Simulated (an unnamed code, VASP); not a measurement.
# MoP in two plane-wave programs, part 2 of 2

Wanted: the spread between two codes on one cell, functional and k mesh. The cell is taken from a series of runs on this material, whose earlier steps may have relaxed, scaled, displaced or heated it; both programs get it as it stands.

VASP 6.6.1 and the unnamed code.

So far: The structure; VASP: zone-centre phonons, PBE.

## (3) the unnamed code: zone-centre phonons, PBE

Level of this step: the unnamed code beside VASP: Kohn-Sham DFT, plane waves, PBE (unnamed code).

The unnamed code runs on its default PAW (the set named soft_2) files.

The same cell, functional, mesh and smearing now go to the unnamed code, which takes its cutoff from its data sets.

Input file input.yaml:

```yaml
crystal:
  lattice:
    - [3.2406845818, 0.0, 0.0]
    - [-1.6203422909, 2.8065151735, 0.0]
    - [0.0, 0.0, 3.1953055021]
  atoms:
    - { symbol: Mo, position: [0.0, 0.0, 0.0] }
    - { symbol: P, position: [0.3333333333, 0.6666666667, 0.5] }
kpoints:
  mp_grid: { grid: [15, 15, 16] }
hamiltonian:
  xc: pbe
scf:
  occupations: { method: methfessel_paxton, width: 0.2 }
output:
  eigenvalues: true
phonons:
  method: dfpt
```

Command:

```bash
dft run input.yaml --threads 4 --pin off --max-ram 14336MiB --backend cpu --events-out ev --progress --plain --runs-dir out
```

Numbers of over 12 decimals in the logs are rounded to 6 here.

What it wrote:

```text
zone centre: on kpoints.mp_grid the ground state, and the responses unless they are solved on pairs of k-points, stand on 576 of the mesh's 3600 k-points, reduced under 4 symmetry operations, with k and −k counted as one. Each operation leaves every solved displacement unchanged or reverses it
Engine: dft, aarch64-unknown-linux-gnu
Pseudopotentials: kind: paw
Pseudopotential: Mo, paw, valence charge 14, recommended cutoff 420 eV (normal), Mo.paw
Pseudopotential: P, paw, valence charge 5, recommended cutoff 420 eV (normal), P.paw
Functional definition: PBE
  parameter kappa = 0.804
  parameter beta = 0.066725
  exchange = pbe_x(kappa = kappa, mu = beta*pi^2/3)
  correlation = pbe_c(beta = beta)
Crystal: 2 atoms, lattice volume = 29.061 Å³
Basis set: ecut = 420 eV, 575 PW (Γ), exchange–correlation on 48×48×48 points (8 copies of the dense FFT grid, shifted against one another)
Bands: 14, of which v1, the nominal top of the filled ones, is band 10 counted from 1 (9 counted from 0)
Symmetry: 12 space group operations
k-points: 576 of 3600 (irreducible under 4 space group operations, time reversal used)
Non-local potential: Mo, projectors of the file, l = 0: 3, l = 1: 2, l = 2: 2, l = 3: 1
Non-local potential: P, projectors of the file, l = 0: 2, l = 1: 2, l = 2: 2
PAW form: soft (Blöchl's): semilocal exchange-correlation on the pseudo side does not see the compensation charge
PAW one-centre angular grid: Mo, 590 points (default); XC on 64 Gauss nodes
PAW one-centre angular grid: P, 110 points (default); XC on 64 Gauss nodes
Initial density: superposition of atomic densities (neutral atoms: chi_scale 0, normalization atom), corrected by the library's trained network
Initial wavefunctions: pseudopotential atomic-orbital guess
Functional: x = pbe(κ = 0.804, μ = 0.219515), c = pbe(β = 0.066725)
SCF iter   1: F=—  HF=-5713.065192 eV  |F-HF|=—  |Δ(HF+E_count)|=         —  Δρ=6.79e-3  dr2=5.64e-3  ethr=1.77e-3  ⟨swp⟩=5.0  Hψ=46381  notcnv=0
preconditioner: auto → none  [metal: Δε(μ)=0.013 eV  Ē_g=8.736 eV  σ=0.200 eV  W_gap=0.06  n_scr=8 (ndim 8)  ℏωp=22.8 eV  f_vac=0.000  D(μ)=0.86/eV (n_scr^D=8)  sad-step TF]
SCF iter   2: F=—  HF=-5713.066216 eV  |F-HF|=—  |Δ(HF+E_count)|=   1.02e-3  S|Δr|=    0.00e0  Δρ=3.99e-3  dr2=2.33e-3  ethr=2.97e-5  ⟨swp⟩=1.1  Hψ=12725  notcnv=0
SCF iter   3: F=—  HF=-5713.066788 eV  |F-HF|=—  |Δ(HF+E_count)|=   5.72e-4  S|Δr|=    0.00e0  Δρ=2.71e-4  dr2=1.20e-5  ethr=1.23e-5  ⟨swp⟩=2.1  Hψ=11173  notcnv=0
SCF iter   4: F=—  HF=-5713.066790 eV  |F-HF|=—  |Δ(HF+E_count)|=   1.67e-6  S|Δr|=    0.00e0  Δρ=6.44e-5  dr2=8.27e-7  ethr=6.33e-8  ⟨swp⟩=2.0  Hψ=13027  notcnv=0
SCF iter   5: F=—  HF=-5713.066790 eV  |F-HF|=—  |Δ(HF+E_count)|=   1.54e-7  S|Δr|=    0.00e0  Δρ=1.46e-5  dr2=5.47e-8  ethr=4.35e-9  ⟨swp⟩=2.7  Hψ=12550  notcnv=0
SCF iter   6: F=—  HF=-5713.066790 eV  |F-HF|=—  |Δ(HF+E_count)|=   9.15e-9  S|Δr|=    0.00e0  Δρ=2.70e-6  dr2=1.87e-9  ethr=2.88e-10  ⟨swp⟩=2.6  Hψ=11027  notcnv=0
SCF iter   7: F=—  HF=-5713.066790 eV  |F-HF|=—  |Δ(HF+E_count)|=  2.05e-10  S|Δr|=    0.00e0  Δρ=4.26e-7  dr2=5.44e-11  ethr=9.85e-12  ⟨swp⟩=2.6  Hψ=11698  notcnv=0
SCF iter   8: F=-5713.066790 eV  HF=-5713.066790 eV  |F-HF|=2.73e-12  |Δ(HF+E_count)|=  5.46e-12  S|Δr|=    0.00e0  Δρ=3.30e-8  dr2=2.53e-13  ethr=1.00e-12  ⟨swp⟩=6.4  Hψ=33919  notcnv=0
SCF 1 converged in 8 iterations: F = -5713.066790 eV  dr2 = 2.53e-13
  greatest PAW one-centre occupation: 0.998 electrons in one spin orbital (limit 2), on the Mo atom at site 0 (counted from 0), in its partial waves of l = 0
DFPT response loops at Γ: preconditioner auto → Kerker (q_TF=auto, 2.542 Å⁻¹) (partly filled bands, converged f_vac=0.000); β = 1.00, the filter's whole step (`scf.mixing.beta` (0.50) is not read by the response loops under this deck's `scf.mixing.preconditioner`; to damp them name `kerker` or `kerker_dos`, under which they read `scf.mixing.beta`, and type it under 1.00, their step now; both keys bind the ground state too); Broyden in place of MSR1
SCF converged after 8 iterations
Stability not checked: this state was not tested for a lower state beside it, because cold or Methfessel-Paxton smearing, or corrected tetrahedra, fill the levels in a way that the test cannot read (fill_not_monotonic; see scf.lower_state_search)
Free energy (F): -5713.066790 eV
Harris-Foulkes:  -5713.066790 eV  (|F-HF|=2.73e-12)
Internal energy: -5713.066301 eV  (E = F + TS)
E sigma→0 (E₀):  -5713.066668 eV
Entropy (-TS):   -0.000490 eV (-0.245 meV/atom)
Fermi energy:    16.990376 eV
--- Per-component energies (eV) ---
  E_band       = -66.980818
  E_kinetic    = 516.629820
  E_local      = -1034.847353  (includes V_loc(G=0)·N_el)
  E_nonlocal   = 176.230990
  E_hartree    = 359.752098
  E_xc         = -247.243443
  E_vxc        = -292.869929  (∫ρ·V_xc dr)
  E_paw        = -3770.776694  (= ΣΔE_a)
  E_vpaw       = -151.628604  (= ΣTr[D̂ρ^β])
  E_aug_tail   = 0.000053  (compensation charges beyond the density's cutoff)
  E_ewald      = -1712.811772
  E_smearing   = -0.000490  (= −TS)
  E_closure    = -0.000000  (closes the sum)
  Σ components = -5713.066790   (vs F -5713.066790, Δ=0.00e0)
--- Band table (eV; the first three rows and the last of 576) ---
  k-point 0: bands = [... 6 lower, 13.7222, 13.7222, 16.3345, 17.2786, 17.2786, 21.0790, 21.0790, 22.4844]
  k-point 1: bands = [... 6 lower, 13.7520, 13.7520, 16.2969, 17.1114, 17.1114, 21.2150, 21.2150, 22.5410]
  k-point 2: bands = [... 6 lower, 13.8383, 13.8383, 16.2683, 16.7096, 16.7096, 21.4538, 21.4538, 22.6989]
  k-point 575: bands = [... 6 lower, 11.1199, 13.5750, 15.0991, 18.5767, 18.8819, 19.8841, 22.9448, 22.9566]
--- Phonons (Γ-DFPT): 4 representative perturbations + reference, on 576 of 3600 k-points (Σ response iterations 12) ---
  k mesh reduced under 4 symmetry operations, with k and −k counted as one. Each operation leaves every solved displacement unchanged or reverses it
  ASR residual: 2.016e-5 → 0.000e0 eV/Å²; symmetrization residual: 4.379e-6 eV/Å²
  ASR residual per site (eV/Å²): 1.98e-5 2.02e-5
  Γ frequencies (cm⁻¹): 0.00 0.00 0.00 393.08 397.03 397.03
  non-analytic LO–TO correction: not included (Born effective charges unavailable; polar crystals: no LO–TO splitting at Γ)
```

The job ended after 25 s (4 threads of Arm Neoverse V1, shared host; peak memory 0.91 GiB).

The column dr2 measures how far the density is from self-consistency, as an energy; F and HF (Harris–Foulkes) agree once it is small.

## (4) Side by side

Known differences besides the potentials themselves: the cutoff is 420 eV in the unnamed code and 500 eV in VASP. Total energies have different zeros and are not compared.

Compared:

| quantity | unnamed code | VASP | difference |
| --- | --- | --- | --- |
| optical mode 1 (cm⁻¹) | 393.1 | 393.2 | -0.04 % |
| optical mode 2 to 3 (cm⁻¹) | 397.0 | 397.1 | -0.02 % |

Modes are paired by rising frequency, not by their patterns, so a pair may set unlike modes beside each other; they are those without the splitting of longitudinal modes.

## (5) What came out

```json
{
 "r.m.s. difference of the optical zone-centre modes, each program's sorted by frequency (zone-centre phonons, PBE)": "0.11 cm⁻¹"
}
```

**Reading.** The r.m.s. difference of the optical zone-centre modes, each program's sorted by frequency is 0.11 cm⁻¹ (zone-centre phonons, PBE). Such differences can come from data sets, numerical settings and the points named under the comparisons, not from the functional's error against experiment.

[Lines on the potential files, build, host, timing and source positions are cut from VASP's logs without a mark.]

[Logs are printed without paths, hosts, clocks, repeated set-up lines and the standing remarks that a program may print on its own settings, such as how far it seeks lower states.]

[Hosts, paths, dates, database ids (printed as entryN), source tags and the programs' standing remarks are cut or masked in the printed files.]

[VASP runs that did not converge can be left out without a line of their own.]
